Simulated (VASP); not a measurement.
# TiPd (P4/mmm) in VASP: further runs, part 3 of 3

VASP 6.6.1. The steps go on from the part before.

### 5 Single point, r2SCAN+D3(BJ)

This run uses another cell than the first one, of 14.93 Å³/atom, 1.083 times its volume.

The input, POSCAR:

```
TiPd
1.0
    2.7910549045      0.0000000000      0.0000000000
    0.0000000000      2.7910549045      0.0000000000
    0.0000000000      0.0000000000      3.8332772903
Ti Pd
1 1
Direct
    0.0000000000      0.0000000000      0.0000000000
    0.5000000000      0.5000000000      0.5000000000
```

The input, INCAR.step1:

```
SYSTEM = TiPd
ALGO = Normal
EDIFF = 1E-4
ENCUT = 520
GGA = PE
ISMEAR = 1
LASPH = .TRUE.
LCHARG = .FALSE.
LREAL = .FALSE.
LWAVE = .TRUE.
NBANDS = 18
NELM = 80
PREC = Accurate
SIGMA = 0.01
```

The input, INCAR.step2:

```
SYSTEM = TiPd
ALGO = Normal
EDIFF = 1E-7
ENCUT = 520
ISIF = 2
ISMEAR = 1
ISTART = 1
IVDW = 12
LASPH = .TRUE.
LCHARG = .FALSE.
LMIXTAU = .TRUE.
LREAL = .FALSE.
LWAVE = .FALSE.
METAGGA = R2SCAN
NBANDS = 18
NELM = 80
PREC = Accurate
SIGMA = 0.01
VDW_A1 = 0.49484001
VDW_A2 = 5.73083694
VDW_S6 = 1.0
VDW_S8 = 0.78981345
```

The input, KPOINTS:

```
k-points
0
G
  8 8 6
  0 0 0
```

Potentials or basis: VASP PAW PBE potentials, release 64 (Ti_sv, Pd).

On the command line:

```console
> cat potpaw_PBE.64/Ti_sv/POTCAR potpaw_PBE.64/Pd/POTCAR > POTCAR
> cp INCAR.step1 INCAR
> mpirun -np 1 vasp_std > vasp.out
> cp INCAR.step2 INCAR
> mpirun -np 1 vasp_std > vasp.out
```

OUTCAR:

```text
SYSTEM = TiPd
   EDIFF = 1E-7
   ENCUT = 520
   ISIF = 2
   ISMEAR = 1
   ISTART = 1
   IVDW = 12
   LASPH = .TRUE.
   LREAL = .FALSE.
   METAGGA = R2SCAN
   NELM = 80
   PREC = Accurate
 IVDW          = 12

 ion  position               nearest neighbor table
   1  0.000  0.000  0.000-   2 2.75   2 2.75   2 2.75   2 2.75   2 2.75   2 2.75   2 2.75   2 2.75

   2  0.500  0.500  0.500-   1 2.75   1 2.75   1 2.75   1 2.75   1 2.75   1 2.75   1 2.75   1 2.75

  LATTYP: Found a simple tetragonal cell.
 ALAT       =     2.7910549045
 C/A-ratio  =     1.3734152216

  Lattice vectors:

 A1 = (   2.7910549045,   0.0000000000,   0.0000000000)
 A2 = (   0.0000000000,   2.7910549045,   0.0000000000)
 A3 = (   0.0000000000,   0.0000000000,   3.8332772903)

Analysis of symmetry for initial positions (statically):
=====================================================================
 Subroutine PRICEL returns:
 Original cell was already a primitive cell.

 Routine SETGRP: Setting up the symmetry group for a
 simple tetragonal supercell.

 Subroutine GETGRP returns: Found 16 space group operations
 (whereof 16 operations were pure point group operations)
 out of a pool of 16 trial point group operations.

The static configuration has the point symmetry D_4h.

Analysis of symmetry for dynamics (positions and initial velocities):
=====================================================================
 Subroutine PRICEL returns:
 Original cell was already a primitive cell.

 Routine SETGRP: Setting up the symmetry group for a
 simple tetragonal supercell.

 Subroutine GETGRP returns: Found 16 space group operations
 (whereof 16 operations were pure point group operations)
 out of a pool of 16 trial point group operations.

The dynamic configuration has the point symmetry D_4h.

 Subroutine INISYM returns: Found 16 space group operations
 (whereof 16 operations are pure point group operations),
 and found     1 'primitive' translations

----------------------------------------------------------------------------------------

                                     Primitive cell

  volume of cell :      29.8612

  direct lattice vectors                    reciprocal lattice vectors
     2.791054905  0.000000000  0.000000000     0.358287470  0.000000000  0.000000000
     0.000000000  2.791054905  0.000000000     0.000000000  0.358287470  0.000000000
     0.000000000  0.000000000  3.833277290     0.000000000  0.000000000  0.260873379

  length of vectors
     2.791054905  2.791054905  3.833277290     0.358287470  0.358287470  0.260873379

  position of ions in fractional coordinates (direct lattice)
     0.000000000  0.000000000  0.000000000
     0.500000000  0.500000000  0.500000000

  ion indices of the primitive-cell ions
   primitive index   ion index
                 1           1
                 2           2

----------------------------------------------------------------------------------------

 KPOINTS: k-points

Automatic generation of k-mesh.
 Grid dimensions read from file:
 generate k-points for:    8    8    6

 Generating k-lattice:

  Cartesian coordinates                     Fractional coordinates (reciprocal lattice)
     0.044785934  0.000000000  0.000000000     0.125000000  0.000000000  0.000000000
     0.000000000  0.044785934  0.000000000     0.000000000  0.125000000  0.000000000
     0.000000000  0.000000000  0.043478897     0.000000000  0.000000000  0.166666667

  Length of vectors
     0.044785934  0.044785934  0.043478897

  Shift w.r.t. Gamma in fractional coordinates (k-lattice)
     0.000000000  0.000000000  0.000000000

 Subroutine IBZKPT returns following result:
 ===========================================

 Found     60 irreducible k-points:

 Following reciprocal coordinates:
            Coordinates               Weight
  0.000000  0.000000  0.000000      1.000000
  0.125000  0.000000  0.000000      4.000000
  0.250000  0.000000  0.000000      4.000000
  0.375000  0.000000  0.000000      4.000000
  0.500000  0.000000  0.000000      2.000000
  0.125000  0.125000  0.000000      4.000000
[... 16 lines left out ...]
  0.375000  0.125000  0.166667     16.000000
  0.500000  0.125000  0.166667      8.000000
 [... further k-points ...]
   k-points           NKPTS =     60   k-points in BZ     NKDIM =     60   number of bands    NBANDS=     18
   number of dos      NEDOS =    301   number of ions     NIONS =      2
   total plane-waves  NPLWV =  17280
   dimension x,y,z NGX =    24 NGY =   24 NGZ =   30
   dimension x,y,z NGXF=    48 NGYF=   48 NGZF=   60
   ions per type =               1   1
   NGX,Y,Z   is equivalent  to a cutoff of  14.30, 14.30, 13.01 a.u.
   NGXF,Y,Z  is equivalent  to a cutoff of  28.59, 28.59, 26.02 a.u.
 SYSTEM =  TiPd
   PREC   = accura    normal or accurate (medium, high low for compatibility)
   ISTART =      1    job   : 0-new  1-cont  2-samecut
   ICHARG =      0    charge: 1-file 2-atom 10-const
   ISPIN  =      1    spin polarized calculation?
   LNONCOLLINEAR =      F non collinear calculations
   LSORBIT =      F    spin-orbit coupling
   LASPH  =      T    aspherical Exc in radial PAW
   ENCUT  =  520.0 eV  38.22 Ry    6.18 a.u.   5.19  5.19  7.13*2*pi/ulx,y,z
   NELM   =     80;   NELMIN=  2; NELMDL=  0     # of ELM steps
   EDIFF  = 0.1E-06   stopping-criterion for ELM
   LREAL  =      F    real-space projection
   EDIFFG = 0.1E-05   stopping-criterion for IOM
   NSW    =      0    number of steps for IOM
   IBRION =     -1    ionic relax: 0-MD 1-quasi-New 2-CG
   NFREE  =      0    steps in history (QN), initial steepest desc. (CG)
   ISIF   =      2    stress and relaxation
   ISYM   =      2    0-nonsym 1-usesym 2-fastsym
   POTIM  = 0.5000    time-step for ionic-motion
   TEBEG  =    0.0;   TEEND  =   0.0 temperature during run
   PSTRESS=    0.0 pullay stress
   NELECT =      22.0000    total number of electrons
   NUPDOWN=      -1.0000    fix difference up-down
   EMIN   =  10.00;   EMAX   =-10.00  energy-range for DOS
   EFERMI =   0.00;   METHOD = LEGACY
   ISMEAR =     1;   SIGMA  =   0.01  broadening in eV -4-tet -1-fermi 0-gaus
   EFERMI_NEDOS =   21; number of points for ismear=-14 and -15
   IALGO  =     38    algorithm
   IMIX   =      4    mixing-type and parameters
     AMIX     =   0.40;   BMIX     =  1.00
     AMIX_MAG =   1.60;   BMIX_MAG =  1.00
  volume/ion in A,a.u.               =      14.93       100.76
  Fermi-wavevector in a.u.,A,eV,Ry     =   1.478586  2.794123 29.745301  2.186218
  Thomas-Fermi vector in A             =   2.592849
   LORBIT       =      0    0 simple, 1 ext, 2 COOP (PROOUT), +10 PAW based schemes
   METAGGA = R2SCAN    functional components
   LHFCALC =     F    Hartree Fock is set to
   AEXX    =    0.0000 exact exchange contribution
   IVDW    =    12    specifies the selected vdW correction
   LEPSILON=     F    determine dielectric tensor
   LRPA    =     F    only Hartree local field effects (RPA)
 non-spin polarized calculation
 Methfessel and Paxton  Order N= 1 SIGMA  =   0.01
  energy-cutoff  :      520.00
  volume of cell :       29.86
 maximum number of plane-waves:       824
 NGX is ok and might be reduce to    24
   NGX = 11   NGY = 11   NGZ = 15

 number of electron      22.0000006 magnetization

 Free energy of the ion-electron system (eV)
  ---------------------------------------------------
  ext. energy  EPLUGINS =         0.00000000
  ---------------------------------------------------
  free energy    TOTEN  =       -36.94101046 eV

  energy without entropy =      -36.94093382  energy(sigma->0) =      -36.94098491

 E-fermi :  10.4627     XC(G=0): -13.7548

 val. band max:       10.4613753594   @ k =   0.5000   0.3750   0.1667
 cond. band min:      10.4699221214   @ k =   0.5000   0.1250   0.5000
 fundamental gap:      0.0085467620
 Fermi energy:        10.4627083837

 k-point     1 :       0.0000    0.0000    0.0000
  band No.  band energies     occupation
      1     -48.9964      2.00000
      2     -24.2597      2.00000
      3     -23.8960      2.00000
      4     -23.8960      2.00000
      5       2.6009      2.00000
      6       4.5830      2.00000
[... 10 lines left out ...]
     17      22.2549      0.00000
     18      23.1790      0.00000
[... 463 lines left out ...]
 k-point    24 :       0.5000    0.1250    0.1667
  band No.  band energies     occupation
      1     -48.9175      2.00000
      2     -24.4269      2.00000
      3     -24.2008      2.00000
      4     -23.9258      2.00000
      5       5.3415      2.00000
      6       5.6384      2.00000
[... 10 lines left out ...]
     17      20.4675      0.00000
     18      21.6160      0.00000

 [... further k-points ...]

------------------------ aborting loop because EDIFF is reached ----------------------------------------

 Edisp (eV)   -0.64104

 E8    (eV) :    -0.2341

  FORCE on cell =-STRESS in cart. coord.  units (eV):
  Direction    XX          YY          ZZ          XY          YZ          ZX
  --------------------------------------------------------------------------------------
  -------------------------------------------------------------------------------------
  Total       0.34863     0.34863     0.12520     0.00000     0.00000     0.00000
  in kB      18.70563    18.70563     6.71748     0.00000     0.00000     0.00000
  external pressure =       14.71 kB  Pullay stress =        0.00 kB

 VOLUME and BASIS-vectors are now :
 -----------------------------------------------------------------------------
  energy-cutoff  :      520.00
  volume of cell :       29.86
      direct lattice vectors                 reciprocal lattice vectors
     2.791054905  0.000000000  0.000000000     0.358287470  0.000000000  0.000000000
     0.000000000  2.791054905  0.000000000     0.000000000  0.358287470  0.000000000
     0.000000000  0.000000000  3.833277290     0.000000000  0.000000000  0.260873379

 POSITION                                       TOTAL-FORCE (eV/Angst)
 -----------------------------------------------------------------------------------
      0.00000      0.00000      0.00000         0.000000      0.000000      0.000000
      1.39553      1.39553      1.91664         0.000000      0.000000      0.000000
 -----------------------------------------------------------------------------------
    total drift:                                0.000000      0.000000     -0.000000

  FREE ENERGIE OF THE ION-ELECTRON SYSTEM (eV)
  ---------------------------------------------------
  free  energy   TOTEN  =       -37.5820466682 eV

  energy  without entropy=      -37.5819700276  energy(sigma->0) =      -37.58202112
```

Run time: 63 s. Hardware: 1 thread of Intel Xeon 6975P-C, shared host; peak memory 0.19 GiB.

What came out:

| Quantity | Value |
| --- | --- |
| Free energy | -37.5820 eV |
| Pressure | 1.5 GPa |
| Band gap on the k mesh | zero (band 11 reaches 12.86 eV, above the bottom of band 12 at 9.22 eV) |
| Dispersion energy per atom | -0.321 eV |

Stress tensor (GPa, compression positive):
```
1.87 0.00 0.00
0.00 1.87 0.00
0.00 0.00 0.67
```

Caveat: three body term missing; the PAW data sets were made with another functional, which shifts forces and pressure a little; pairwise dispersion overbinds metals, which lowers pressure and volume.

### 6 Single point, r2SCAN+D3(BJ)

This run uses another cell than the first one, of 15.31 Å³/atom, 1.111 times its volume.

The input, POSCAR:

```
TiPd
1.0
    2.8147090400      0.0000000000      0.0000000000
    0.0000000000      2.8147090400      0.0000000000
    0.0000000000      0.0000000000      3.8657642400
Ti Pd
1 1
Direct
    0.0000000000      0.0000000000      0.0000000000
    0.5000000000      0.5000000000      0.5000000000
```

The input, INCAR.step1:

```
SYSTEM = TiPd
ALGO = Normal ; EDIFF = 1E-4
ENCUT = 520 ; GGA = PE
ISMEAR = 1 ; LASPH = .True.
LCHARG = .False. ; LREAL = .False.
LWAVE = .True. ; NBANDS = 18
NELM = 60 ; PREC = Accurate
SIGMA = 0.01
```

The input, INCAR.step2:

```
SYSTEM = TiPd
ALGO = Normal ; EDIFF = 1E-6
ENCUT = 520 ; ISIF = 2
ISMEAR = 1 ; ISTART = 1
IVDW = 12 ; LASPH = .True.
LCHARG = .False. ; LMIXTAU = .True.
LREAL = .False. ; LWAVE = .False.
METAGGA = R2SCAN ; NBANDS = 18
NELM = 60 ; PREC = Accurate
SIGMA = 0.01 ; VDW_A1 = 0.49484001
VDW_A2 = 5.73083694 ; VDW_S6 = 1.0
VDW_S8 = 0.78981345
```

The input, KPOINTS:

```
k-points
0
Gamma
  8 8 6
  0 0 0
```

Potentials or basis: VASP PAW PBE potentials, release 64 (Ti_sv, Pd).

On the command line:

```console
> cat potpaw_PBE.64/Ti_sv/POTCAR potpaw_PBE.64/Pd/POTCAR > POTCAR
> cp INCAR.step1 INCAR
> mpirun -np 1 vasp_std > vasp.out
> cp INCAR.step2 INCAR
> mpirun -np 1 vasp_std > vasp.out
```

Wall time 84 s (1 thread of Intel Xeon 6975P-C, shared host); peak memory 0.19 GiB.

The run converged. Its results:

| Item | Value |
| --- | --- |
| Free energy | -37.5788 eV |
| Pressure | -2.9 GPa |
| Band gap on the k mesh | zero (band 11 reaches 12.40 eV, above the bottom of band 12 at 8.90 eV) |
| Dispersion energy per atom | -0.312 eV |

Stress tensor (GPa, compression positive):
```
-2.18  0.00  0.00
 0.00 -2.18  0.00
 0.00  0.00 -4.24
```

Levels at points of the mesh, in eV from the Fermi level:
```csv
k point,band 9,band 10,band 11,band 12,band 13,band 14
"(0.00, 0.00, 0.00)",-3.14,-2.05,-0.54,0.69,2.77,2.77
"(0.50, 0.00, 0.00)",-2.84,-2.61,-0.92,-0.47,1.16,1.49
"(0.50, 0.50, 0.00)",-1.00,0.43,2.31,2.31,2.51,2.51
"(0.00, 0.00, 0.50)",-2.87,-2.87,-1.99,-1.19,1.20,1.74
"(0.50, 0.00, 0.50)",-3.08,-0.03,0.02,0.18,0.27,2.31
"(0.50, 0.50, 0.50)",-2.36,-1.17,-1.17,-0.99,2.23,3.87
```

Caveat: three body term missing; the PAW data sets were made with another functional, which shifts forces and pressure a little; pairwise dispersion overbinds metals, which lowers pressure and volume.

### 7 The runs side by side

| cell | gap on the mesh (eV) | pressure (GPa) |
| --- | --- | --- |
| a = 2.718, b = 2.718, c = 3.732 Å, 2 atoms | none | 19.3 |
| a = 2.743, b = 2.743, c = 3.767 Å, 2 atoms | none | 12.5 |
| a = 2.767, b = 2.767, c = 3.800 Å, 2 atoms | none | 6.6 |
| a = 2.791, b = 2.791, c = 3.833 Å, 2 atoms | none | 1.5 |
| a = 2.815, b = 2.815, c = 3.866 Å, 2 atoms | none | -2.9 |

Alike in all rows: task single point; level r2SCAN+D3(BJ); potentials or basis VASP PAW PBE potentials, release 64 (Ti_sv, Pd); no spin polarisation; k mesh 8 × 8 × 6; cutoff (eV) 520; smearing methfessel-paxton 0.01 eV.

Caveats: three body term missing; the PAW data sets were made with another functional, which shifts forces and pressure a little; pairwise dispersion overbinds metals, which lowers pressure and volume.

Total energies depend on the potentials used, so only differences within one code and one set of settings carry meaning.
